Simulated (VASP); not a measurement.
# LiCaSc: pressure against volume scale, fitted and tested on a withheld row

System: LiCaSc, 1 Li, 1 Ca and 1 Sc in the cell, space group Amm2. From the study “LiCaSc with LDA: from relaxation to properties”.

Method: LDA; plane waves and PAW (Li_sv, Ca_sv, Sc_sv); invented cell (VASP 6.6.1). Settings shared by all rows: PAW datasets (Li_sv, Ca_sv, Sc_sv), PAW release LDA 64, 8×5×5 k-mesh, ENCUT 650 eV, ISMEAR 1, SIGMA 0.2 eV. The k-sampling is coarse for a metal, so the Fermi level, pressures and the shape of the cell carry errors. All values are for a static lattice at zero temperature.

Computed values, one withheld:

| volume scale | pressure (GPa) |
| --- | --- |
| 0.94 | 1.628 |
| 0.96 | 1.027 |
| 0.98 | 0.476 |
| 1 | ? |
| 1.02 | -0.490 |
| 1.04 | -0.918 |
| 1.06 | -1.310 |

Q: What pressure should the row at volume scale = 1 hold? Fit a suitable law to the other rows.

**Law.** The bulk modulus is B = −dP/d ln V, and it changes with volume, so the pressure is fitted as a parabola in u = ln(V/1). In symbols, P = c0 + c1 u + c2 u², with pressure in GPa.

**Fit.** Least squares on 6 rows gives c0 = -0.02808, c1 = -24.2767 and c2 = 39.6603.

```csv
volume scale,u,computed,fit,computed − fit
0.94,-0.061875,1.628,1.6259,0.0021
0.96,-0.040822,1.027,1.0290,-0.0020
0.98,-0.020203,0.476,0.4786,-0.0026
1.02,0.019803,-0.490,-0.4933,0.0033
1.04,0.039221,-0.918,-0.9192,0.0012
1.06,0.058269,-1.310,-1.3080,-0.0020
```

At V = 1, where u = 0, the slope gives B = −dP/d ln V = 24.3 GPa. The fit crosses zero pressure at u = -0.00115, V = 0.9988.

Shape and fractional positions are held, so this modulus can lie above that of a cell free to relax.

**Prediction.** At volume scale = 1, u = 0, so the law predicts -0.0281 GPa. The computed value is -0.026 GPa, 0.0021 above the prediction. The row lies between fitted rows, so this is an interpolation. The miss is about equal to the rms residual of the fit, 0.0023.

Measured cost of this study's runs, whether or not they are used above (VASP, SCF, LDA, LiCaSc, 3 atoms, k-mesh 8×5×5, cutoff 650 eV): 7 runs, 57 to 80 s each, on 1 MPI rank of Intel Xeon Platinum 8375C at 2.90GHz (Ice Lake), shared host.

[Lines on the potential files, build, host, timing and source positions are cut from VASP's logs without a mark.]

[Logs are printed without paths, hosts, clocks, repeated set-up lines and the standing remarks that a program may print on its own settings, such as how far it seeks lower states.]

[Hosts, paths, dates, database ids (printed as entryN), source tags and the programs' standing remarks are cut or masked in the printed files.]

[A measured line is paired with the nearest computed mode of its activity, which favours agreement.]

[In band tables of VASP the shares of atoms and orbitals are scaled to a sum of 1 inside the atoms' spheres.]
